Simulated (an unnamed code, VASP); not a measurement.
**TeRh in two plane-wave programs**

One calculation is typed for both programs; each brings its own data sets and cutoff. How far apart do they land?

Main program and level: unnamed code; plane waves, with VASP 6.6.1 beside it; relaxation of cell and atoms at r2SCAN with rVV10.

## Step 1: The starting structure

The structure is hexagonal, space group P6_3/mmc (No. 194). Conventional cell: a = 4.030 Å, b = 4.030 Å, c = 5.716 Å, α = 90.00°, β = 90.00°, γ = 120.00°. Nearest to Te lie 6 Rh at 2.73 Å. Nearest to Rh lie 6 Te at 2.73 Å and 2 Rh at 2.86 Å. Farther neighbours and most contacts between anions are not listed.

## Step 2: unnamed code: relaxation of cell and atoms, r2SCAN with rVV10

The unnamed code runs on its default PAW (the set named soft_2) files.

The relaxed volume is the usual yardstick between codes: its relative difference is about their pressure difference at one cell divided by the bulk modulus.

Contents of input.yaml:

```yaml
crystal:
  lattice:
    - [4.0295075199, 0.0, 0.0]
    - [-2.0147537599, 3.4896558769, 0.0]
    - [0.0, 0.0, 5.7160432487]
  atoms:
    - { symbol: Te, position: [0.6666666667, 0.3333333333, 0.75] }
    - { symbol: Te, position: [0.3333333333, 0.6666666667, 0.25] }
    - { symbol: Rh, position: [0.0, 0.0, 0.5] }
    - { symbol: Rh, position: [0.0, 0.0, 0.0] }
hamiltonian:
  xc: r2scan
  pseudopotentials: { kind: paw }
  dispersion: rvv10
kpoints:
  mp_grid: { grid: [12, 12, 6] }
scf:
  occupations: { method: methfessel_paxton, width: 0.15 }
relax:
  f_tol: 0.01
  max_steps: 60
  cell: { stress_tol: 0.05 }
output:
  forces: true
  stress: true
```

Run with:

```sh
dft run input.yaml --threads 4 --pin off --max-ram 9216MiB --backend cpu --events-out ev --progress --plain --runs-dir out
```

Numbers of over 12 decimals in the logs are rounded to 6 here.

What it wrote:

```text
Engine: dft, aarch64-unknown-linux-gnu
Pseudopotentials: kind: paw
Pseudopotential: Te, paw, valence charge 16, recommended cutoff 500 eV (meta_gga), Te.paw
Pseudopotential: Rh, paw, valence charge 17, recommended cutoff 500 eV (meta_gga), Rh.paw
Functional definition: r2SCAN+rVV10
  parameter k0 = 0.174
  parameter k1 = 0.065
  parameter a1 = 4.9479
  exchange = r2scan_x(k0 = k0, k1 = k1, a1 = a1)
  correlation = r2scan_c + rvv10(11.95, 0.0093)
Crystal: 4 atoms, lattice volume = 80.377 Å³
Basis set: ecut = 500 eV, 2079 PW (Γ), exchange–correlation on 144×144×192 points (64 copies of the dense FFT grid, shifted against one another)
Bands: 40, of which v1, the nominal top of the filled ones, is band 33 counted from 1 (32 counted from 0)
Symmetry: 24 space group operations
Space group: P63/mmc (ITA 194), of the structure as read, at distance tolerance 4.3e-5 Å
k-points: 76 of 864
Non-local potential: Te, projectors of the file, l = 0: 2, l = 1: 2, l = 2: 2, l = 3: 2
Non-local potential: Rh, projectors of the file, l = 0: 3, l = 1: 2, l = 2: 2, l = 3: 1
PAW form: soft (Blöchl's): semilocal exchange-correlation on the pseudo side does not see the compensation charge
rVV10 density: all electrons in the spheres
PAW frozen core: Te, regenerated for the run's functional (the file was generated under x = pbe(κ = 0.804, μ = 0.219515), c = pbe(β = 0.066725))
PAW frozen core: Rh, regenerated for the run's functional (the file was generated under x = pbe(κ = 0.804, μ = 0.219515), c = pbe(β = 0.066725))
PAW one-centre angular grid: Te, 590 points (default); XC on 160 Gauss nodes
PAW one-centre angular grid: Rh, 590 points (default); XC on 160 Gauss nodes
Initial density: superposition of atomic densities (neutral atoms: chi_scale 0, normalization atom), corrected by the library's trained network
Initial wavefunctions: pseudopotential atomic-orbital guess
Functional: x = r2scan, c = r2scan + rvv10(b = 11.95, C = 0.0093); τ floored in thin density (d = 2e-4 eV/Å³)
SCF iter   1: F=—  HF=-26814.373991 eV  |F-HF|=—  |Δ(HF+E_count)|=         —  Δρ=7.58e-3  dr2=1.55e-2  dr2_τ=3.93e-2  ethr=1.77e-3  ⟨swp⟩=6.4  Hψ=11985  notcnv=0
preconditioner: auto → LDOS  [metal: Δε(μ)=0.024 eV  Ē_g=8.613 eV  σ=0.150 eV  W_gap=0.13  n_scr=22 (ndim 8)  ℏωp=22.7 eV  f_vac=0.012  D(μ)=3.43/eV (n_scr^D=22)  β→1.0]
SCF iter   2: F=—  HF=-26814.434271 eV  |F-HF|=—  |Δ(HF+E_count)|=   6.03e-2  S|Δr|=    0.00e0  Δρ=2.19e-3  dr2=2.74e-3  dr2_τ=1.64e-4  ethr=2.35e-5  ⟨swp⟩=2.0  Hψ=6310  notcnv=0  defer=98
SCF iter   3: F=—  HF=-26814.433826 eV  |F-HF|=—  |Δ(HF+E_count)|=   4.44e-4  S|Δr|=    0.00e0  Δρ=8.32e-4  dr2=3.94e-4  dr2_τ=7.25e-5  ethr=4.16e-6  ⟨swp⟩=2.0  Hψ=5333  notcnv=0  defer=98
SCF iter   4: F=—  HF=-26814.433869 eV  |F-HF|=—  |Δ(HF+E_count)|=   4.26e-5  S|Δr|=    0.00e0  Δρ=1.91e-4  dr2=3.56e-5  dr2_τ=1.90e-6  ethr=5.97e-7  ⟨swp⟩=3.0  Hψ=5564  notcnv=0  defer=98
SCF iter   5: F=—  HF=-26814.433873 eV  |F-HF|=—  |Δ(HF+E_count)|=   3.79e-6  S|Δr|=    0.00e0  Δρ=6.49e-5  dr2=2.74e-6  dr2_τ=8.61e-8  ethr=5.40e-8  ⟨swp⟩=2.0  Hψ=3920  notcnv=0  defer=98
SCF iter   6: F=—  HF=-26814.433872 eV  |F-HF|=—  |Δ(HF+E_count)|=   3.13e-7  S|Δr|=    0.00e0  Δρ=1.21e-5  dr2=1.05e-7  dr2_τ=5.56e-9  ethr=4.15e-9  ⟨swp⟩=2.0  Hψ=3928  notcnv=0  defer=98
SCF iter   7: F=-26814.433872 eV  HF=-26814.433872 eV  |F-HF|=2.11e-9  |Δ(HF+E_count)|=   1.14e-8  S|Δr|=    0.00e0  Δρ=2.20e-6  dr2=4.22e-9  dr2_τ=2.06e-10  ethr=1.52e-10  ⟨swp⟩=4.0  Hψ=9537  notcnv=0
SCF 1 converged in 7 iterations: F = -26814.433872 eV  dr2 = 4.22e-9
  greatest PAW one-centre occupation: 1.001 electrons in one spin orbital (limit 2), on the Rh atom at site 2 (counted from 0), in its partial waves of l = 1
relax step   1: F+E_penalty+E_count = -26814.43387231 eV  Δ(F+E_penalty+E_count) = +0.000e0 eV  max|allowed force component| = 1.619e-17 eV/Å  Δτ_max = 0.0000 Å  P = -2.386 GPa  Ω = 80.377 Å³  (7 SCF iters, dr2 threshold 1.00e-7 eV, accepted)
[...]
relax step   2: F+E_penalty+E_count = -26814.41759658 eV  Δ(F+E_penalty+E_count) = +1.628e-2 eV  max|allowed force component| = 1.821e-17 eV/Å  Δτ_max = 0.0000 Å  P = +4.211 GPa  Ω = 76.782 Å³  energy of the carried Pulay correction = +7.148e-4 eV  (7 SCF iters, dr2 threshold 4.00e-7 eV, rejected (line search))
[...]
relax step   3: F+E_penalty+E_count = -26814.44494588 eV  Δ(F+E_penalty+E_count) = -1.107e-2 eV  max|allowed force component| = 5.782e-18 eV/Å  Δτ_max = 0.0000 Å  P = -0.143 GPa  Ω = 79.039 Å³  energy of the carried Pulay correction = +2.627e-4 eV  (9 SCF iters, accepted)
[...]
relax step   4: F+E_penalty+E_count = -26814.44499813 eV  Δ(F+E_penalty+E_count) = -5.225e-5 eV  max|allowed force component| = 4.626e-18 eV/Å  Δτ_max = 0.0000 Å  P = -0.001 GPa  Ω = 78.959 Å³  energy of the carried Pulay correction = +2.785e-4 eV  (4 SCF iters, dr2 threshold 5.78e-8 eV, accepted)
[...]
relax step   5: F+E_penalty+E_count = -26814.44473340 eV  Δ(F+E_penalty+E_count) = +2.647e-4 eV  max|allowed force component| = 6.650e-18 eV/Å  Δτ_max = 0.0000 Å  P = -0.004 GPa  Ω = 78.959 Å³  stress off target by 4.89e-3 GPa  SCF on the basis re-selected at this cell (its energy is not comparable with the rows above)  (5 SCF iters)
basis re-selected at this cell: Δ(F+E_penalty+E_count) = +2.647e-4 eV, ΔP = -0.003 GPa vs the last step (what re-selecting the basis moved, of the pressure what is left beyond the Pulay correction that the steps carried, after the strain that the cell walked since its last selection, with what the two solves' SCF thresholds leave and, on support functions, any second-order correction that the steps lacked; it is no m [...]
SCF converged after 5 iterations
Stability not checked: this state was not tested for a lower state beside it, because cold or Methfessel-Paxton smearing, or corrected tetrahedra, fill the levels in a way that the test cannot read (fill_not_monotonic; see scf.lower_state_search)
Free energy (F): -26814.444733 eV
Harris-Foulkes:  -26814.444733 eV  (|F-HF|=7.28e-12)
Internal energy: -26814.440447 eV  (E = F + TS)
E sigma→0 (E₀):  -26814.443662 eV
Entropy (-TS):   -0.004287 eV (-1.072 meV/atom)
Fermi energy:    16.399841 eV
--- Per-component energies (eV) ---
  E_band       = -730.650315
  E_kinetic    = 1517.196711
  E_local      = -5852.269507  (includes V_loc(G=0)·N_el)
  E_nonlocal   = 96.670621
  E_hartree    = 2823.198511
  E_xc         = -658.477638
  E_vxc        = -853.137141  (∫ρ·V_xc dr)
  E_paw        = -16587.500265  (= ΣΔE_a)
  E_vpaw       = -1341.796699  (= ΣTr[D̂ρ^β])
  E_aug_tail   = 0.000828  (compensation charges beyond the density's cutoff)
  E_vtau       = 56.287954  (kinetic-family band-sum trace: ∫τ·v_τ [+ j·A + Jᵃ·Aᵃ] dr)
  E_ewald      = -8153.089500
  E_core_change = -0.170208  (= ΣΔE_core)
  E_smearing   = -0.004287  (= −TS)
  E_closure    = 0.000000  (closes the sum)
  Σ components = -26814.444733   (vs F -26814.444733, Δ=0.00e0)
--- Forces (eV/Å), atoms counted from 1 ---
  atom   1  Te    -0.00000000     0.00000000     0.00000000
  atom   2  Te     0.00000000    -0.00000000     0.00000000
  atom   3  Rh     0.00000000    -0.00000000     0.00000000
  atom   4  Rh    -0.00000000    -0.00000000     0.00000000
  max |Σ_I F_I| component: 5.78e-18 eV/Å
--- Stress (GPa, compression-positive) ---
       -0.003859       0.000000       0.000000
        0.000000      -0.003859       0.000000
        0.000000       0.000000      -0.004891
  P = ⅓ Tr σ = -0.0042 GPa (-0.042 kbar)
--- Relaxed structure (4 steps of the walk, 3 accepted, 1 SCFs on fresh bases) ---
  F+E_penalty+E_count = -26814.44473340 eV   max|allowed force component| = 6.650e-18 eV/Å   (the final SCF, on the basis selected at the relaxed cell)
  cell:  # Å, volume = 78.9588 Å³
    - [4.008523, -2.8717289465023965e-11, 0.0]
    - [-2.004261, 3.471482, 0.0]
    - [0.0, 0.0, 5.674155]
  atoms:
    - { symbol: Te, position: [0.666667, 0.333333, 0.750000] }
    - { symbol: Te, position: [0.333333, 0.666667, 0.25] }
    - { symbol: Rh, position: [0, 0, 0.5] }
    - { symbol: Rh, position: [0, 0, 0.0] }
```

It took 76 s on 4 threads of Arm Neoverse N1, shared host; peak memory 0.85 GiB; 4.9 min of CPU time.

(Continued in part 2 of 2.)

[Lines on the potential files, build, host, timing and source positions are cut from VASP's logs without a mark.]

[Logs are printed without paths, hosts, clocks, repeated set-up lines and the standing remarks that a program may print on its own settings, such as how far it seeks lower states.]

[Hosts, paths, dates, database ids (printed as entryN), source tags and the programs' standing remarks are cut or masked in the printed files.]
